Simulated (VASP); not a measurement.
# MgSi10N16 (a cell with a defect) in VASP: notebook, part 3 of 3

VASP 6.6.1.

## 6. Single point, PBE

INCAR

```
SYSTEM = MgSi10N16
PREC = Accurate
ENCUT = 520
EDIFF = 1E-6
ISMEAR = -1
SIGMA = 0.01
LREAL = .False.
LASPH = .True.
NELM = 120
ALGO = Normal
ISIF = 2
LWAVE = .False.
LCHARG = .False.
GGA = PE
NELECT = 128.0
NBANDS = 80
GGA_COMPAT = .False.
```

KPOINTS

```
Automatic mesh
0
Gamma
  1 1 1
  0.25 0.25 0.25
```

POSCAR

```
MgSi10N16
1.0
    7.6639217100      0.0000000000      0.0000000000
   -3.8319608600      6.6371509000      0.0000000000
    0.0000000000      0.0000000000      5.8525451500
Si Mg N
10 1 16
Direct
    0.2196876498      0.8432124091      0.3683740911
    0.8140138645      0.5688874725      0.1278821403
    0.1829295716      0.4164306404      0.3723778192
    0.5513521209      0.6882733373      0.3759282404
    0.7599233652      0.1545138894      0.1277319492
    0.2194217399      0.8427821040      0.8817753418
    0.8266383261      0.5793598877      0.6275570552
    0.1829078044      0.4163443082      0.8780508084
    0.5513630609      0.6881094115      0.8769548749
    0.7669874073      0.1519218133      0.6274283933
    0.4177586957      0.2590976197     -0.3707571568
    0.3178969958      0.6827681136      0.3710583933
    0.6882524011      0.3239671709      0.1319820660
    0.9631179463      0.6619335715      0.3763316546
    0.2648029572      0.9708839074      0.1249996337
    0.6895812268      0.7083928135      0.1266283268
    0.3967901966      0.4155932329      0.3791895565
    0.0355568964      0.3092292206      0.1249898944
    0.6971703009      0.0084879794      0.3781300175
    0.3179923181      0.6826474293      0.8724616161
    0.6991157184      0.3290532388      0.6310451103
    0.9628640231      0.6613471753      0.8787171851
    0.2617385124      0.9646806433      0.6253475892
    0.6900934387      0.7058879737      0.6267413418
    0.3967757079      0.4150906076      0.8797270022
    0.0382068045      0.3081017790      0.6249956055
    0.6974293569      0.0089084911      0.8766479999
```

Potentials or basis: VASP PAW PBE potentials, release 64 (Si, Mg, N).

Command:

```console
$ cat potpaw_PBE.64/Si/POTCAR potpaw_PBE.64/Mg/POTCAR potpaw_PBE.64/N/POTCAR > POTCAR
$ mpirun -np 1 vasp_std > vasp.out
```

OUTCAR:

```text
SYSTEM = MgSi10N16
   PREC = Accurate
   ENCUT = 520
   EDIFF = 1E-6
   ISMEAR = -1
   LREAL = .False.
   LASPH = .True.
   NELM = 120
   ISIF = 2
   GGA = PE
   NELECT = 128.0

 ion  position               nearest neighbor table
   1  0.220  0.843  0.368-  15 1.66  23 1.71  12 1.73  14 1.75   6 2.85   6 3.00   7 3.06   2 3.09
                             3 3.14  11 3.16
   2  0.814  0.569  0.128-  13 1.63  16 1.75  14 1.76  22 1.77   7 2.93   7 2.93   4 2.97   9 2.98
                             5 2.99   1 3.09   6 3.10
   3  0.183  0.416  0.372-  17 1.64  18 1.77  12 1.77  26 1.78   4 2.54   8 2.89   8 2.96  11 3.02
                             1 3.14
   4  0.551  0.688  0.376-  16 1.76  12 1.77  24 1.78  17 1.82  19 2.13   3 2.54   9 2.92   9 2.93
                             2 2.97   7 3.01  11 3.27
   5  0.760  0.155  0.128-  13 1.64  19 1.76  27 1.76  18 1.83  10 2.93  10 2.93   2 2.99
   6  0.219  0.843  0.882-  15 1.66  23 1.71  20 1.73  22 1.75   1 2.85   1 3.00   7 3.05   2 3.10
                            11 3.13   8 3.14
   7  0.827  0.579  0.628-  21 1.66  22 1.73  14 1.73  24 1.75  11 2.86   2 2.93   2 2.93   9 3.01
                             4 3.01   6 3.05   1 3.06  10 3.07
   8  0.183  0.416  0.878-  25 1.64  18 1.76  20 1.77  26 1.79   9 2.54   3 2.89   3 2.96  11 3.00
                             6 3.14
   9  0.551  0.688  0.877-  16 1.77  20 1.77  24 1.77  25 1.82  27 2.13   8 2.54   4 2.92   4 2.93
                             2 2.98   7 3.01  11 3.25
  10  0.767  0.152  0.627-  21 1.68  27 1.74  19 1.74  26 1.81   5 2.93   5 2.93   7 3.07  11 3.17

  11  0.418  0.259  0.629-  21 1.94  25 1.95  17 1.95  23 1.96   7 2.86   8 3.00   3 3.02   6 3.13
                             1 3.16  10 3.17   9 3.25   4 3.27
  12  0.318  0.683  0.371-   1 1.73   3 1.77   4 1.77
  13  0.688  0.324  0.132-   2 1.63   5 1.64
  14  0.963  0.662  0.376-   7 1.73   1 1.75   2 1.76
  15  0.265  0.971  0.125-   1 1.66   6 1.66
  16  0.690  0.708  0.127-   2 1.75   4 1.76   9 1.77
  17  0.397  0.416  0.379-   3 1.64   4 1.82  11 1.95
  18  0.036  0.309  0.125-   8 1.76   3 1.77   5 1.83
  19  0.697  0.008  0.378-  10 1.74   5 1.76   4 2.13
  20  0.318  0.683  0.872-   6 1.73   8 1.77   9 1.77
  21  0.699  0.329  0.631-   7 1.66  10 1.68  11 1.94
  22  0.963  0.661  0.879-   7 1.73   6 1.75   2 1.77
  23  0.262  0.965  0.625-   6 1.71   1 1.71  11 1.96
  24  0.690  0.706  0.627-   7 1.75   9 1.77   4 1.78
  25  0.397  0.415  0.880-   8 1.64   9 1.82  11 1.95
[... 202 lines left out ...]
  energy-cutoff  :      520.00
  volume of cell :      297.70
 maximum number of plane-waves:      8005
 NGX is ok and might be reduce to    60
   NGX = 29   NGY = 29   NGZ = 21

 number of electron     128.0000001 magnetization

 Free energy of the ion-electron system (eV)
  ---------------------------------------------------
  ext. energy  EPLUGINS =         0.00000000
  ---------------------------------------------------
  free energy    TOTEN  =      -168.89428064 eV

  energy without entropy =     -168.89428064  energy(sigma->0) =     -168.89428064

 E-fermi :   6.5572     XC(G=0): -10.7233

 val. band max:        6.3036767422   @ k =   0.5000   0.2500   0.2500
 cond. band min:      10.3157307295   @ k =   0.5000   0.2500   0.2500
 fundamental gap:      4.0120539872
 Fermi energy:         6.5571794139

 k-point     1 :       0.2500    0.2500    0.2500
  band No.  band energies     occupation
      1     -12.1633      2.00000
      2     -11.4936      2.00000
      3     -11.0426      2.00000
      4     -10.9539      2.00000
      5     -10.3271      2.00000
      6     -10.0719      2.00000
[... 463 lines left out ...]
     75      12.1872      0.00000
     76      12.2409      0.00000
 [bands above 76 left out]

------------------------ aborting loop because EDIFF is reached ----------------------------------------

  FORCE on cell =-STRESS in cart. coord.  units (eV):
  Direction    XX          YY          ZZ          XY          YZ          ZX
  --------------------------------------------------------------------------------------
  -------------------------------------------------------------------------------------
  Total       82.8963280     66.8957898     62.7498022      0.0432188      0.3128707      0.3393816
  in kB      446.1371119    360.0243245    337.7111653      0.2325979      1.6838287      1.8265068
  external PRESSURE =     381.2908672 kB  Pullay stress =       0.0000000 kB

 VOLUME and BASIS-vectors are now :
 -----------------------------------------------------------------------------
  energy-cutoff  :      520.00
  volume of cell :      297.70
      direct lattice vectors                 reciprocal lattice vectors
     7.663921710  0.000000000  0.000000000     0.130481500  0.075333529  0.000000000
    -3.831960860  6.637150900  0.000000000     0.000000000  0.150667058  0.000000000
     0.000000000  0.000000000  5.852545150     0.000000000  0.000000000  0.170865833

 POSITION                                       TOTAL-FORCE (eV/Angst)
 -----------------------------------------------------------------------------------
     -1.54749      5.59653      2.15593        -0.047631     -0.086732      0.039166
      4.05858      3.77579      0.74844        -0.000168     -0.012323     -0.022493
     -0.19379      2.76391      2.17936        -0.067365      0.007918     -0.010908
      1.58808      4.56817      2.20014         0.033599     -0.040157      0.017994
      5.23190      1.02553      0.74756         0.052499      0.060882     -0.037598
     -1.54788      5.59367      5.16063        -0.034902     -0.096251      0.004544
[... 19 lines left out ...]
     -0.88782      2.04492      3.65781        -0.028971     -0.072468      0.054556
      5.31091      0.05913      5.13062        -0.025680      0.057928      0.010936
 -----------------------------------------------------------------------------------
    total drift:                               -0.000569     -0.001186      0.000464

  FREE ENERGIE OF THE ION-ELECTRON SYSTEM (eV)
  ---------------------------------------------------
  free  energy   TOTEN  =      -168.8942806443 eV

  energy  without entropy=     -168.8942806443  energy(sigma->0) =     -168.89428064
```

stdout:

```text
POSCAR found type information on POSCAR SiMgN
 POSCAR found :  3 types and      27 ions
 scaLAPACK will be used
 -----------------------------------------------------------------------------
|                                                                             |
|                                                                             |
|     You have a (more or less) 'large supercell' and for larger cells it     |
|     might be more efficient to use real-space projection operators.         |
|     Therefore, try LREAL= Auto in the INCAR file.                           |
|     Mind: For very accurate calculation, you might also keep the            |
|     reciprocal projection scheme (i.e. LREAL=.FALSE.).                      |
|                                                                             |
 -----------------------------------------------------------------------------

 LDA part: xc-table for (Slater+PW92), standard interpolation
 POSCAR, INCAR and KPOINTS ok, starting setup
 FFT: planning ... GRIDC
 FFT: planning ... GRID_SOFT
 FFT: planning ... GRID
 WAVECAR not read
 entering main loop
 the old and the new charge density differ
 old charge density:   122.00000 new  128.00000
    0.424E+01
```

Wall time 6 min (1 thread of Intel Xeon 8259CL, shared host); peak memory 0.46 GiB.

What came out:

```
Free energy   : -168.8943 eV
Largest force : 0.115 eV/Å
```

Forces on the atoms (eV/Å):
```
Si  -0.048 -0.087  0.039
Si   0.000 -0.012 -0.022
Si  -0.067  0.008 -0.011
Si   0.034 -0.040  0.018
Si   0.052  0.061 -0.038
Si  -0.035 -0.096  0.005
Si  -0.002 -0.019 -0.011
Si  -0.063  0.020 -0.017
Si   0.033 -0.044  0.018
Si   0.041  0.079 -0.013
Mg  -0.007  0.045 -0.020
N   -0.067 -0.009  0.071
N    0.021  0.007 -0.073
N    0.060  0.076 -0.039
N    0.029  0.024 -0.010
N   -0.022 -0.016  0.031
N    0.060 -0.019 -0.028
N   -0.023 -0.070  0.059
N   -0.015  0.072  0.007
N   -0.078 -0.011  0.062
N    0.039 -0.013 -0.066
N    0.069  0.091 -0.001
N    0.033 -0.024 -0.010
N   -0.017 -0.002  0.029
N    0.027 -0.006 -0.044
N   -0.029 -0.072  0.055
N   -0.026  0.058  0.011
```

Caveat: the cell carries a net charge on a neutralising background, which shifts energy and pressure; the cell is charged against a uniform background, so pressure and absolute levels hang on convention.
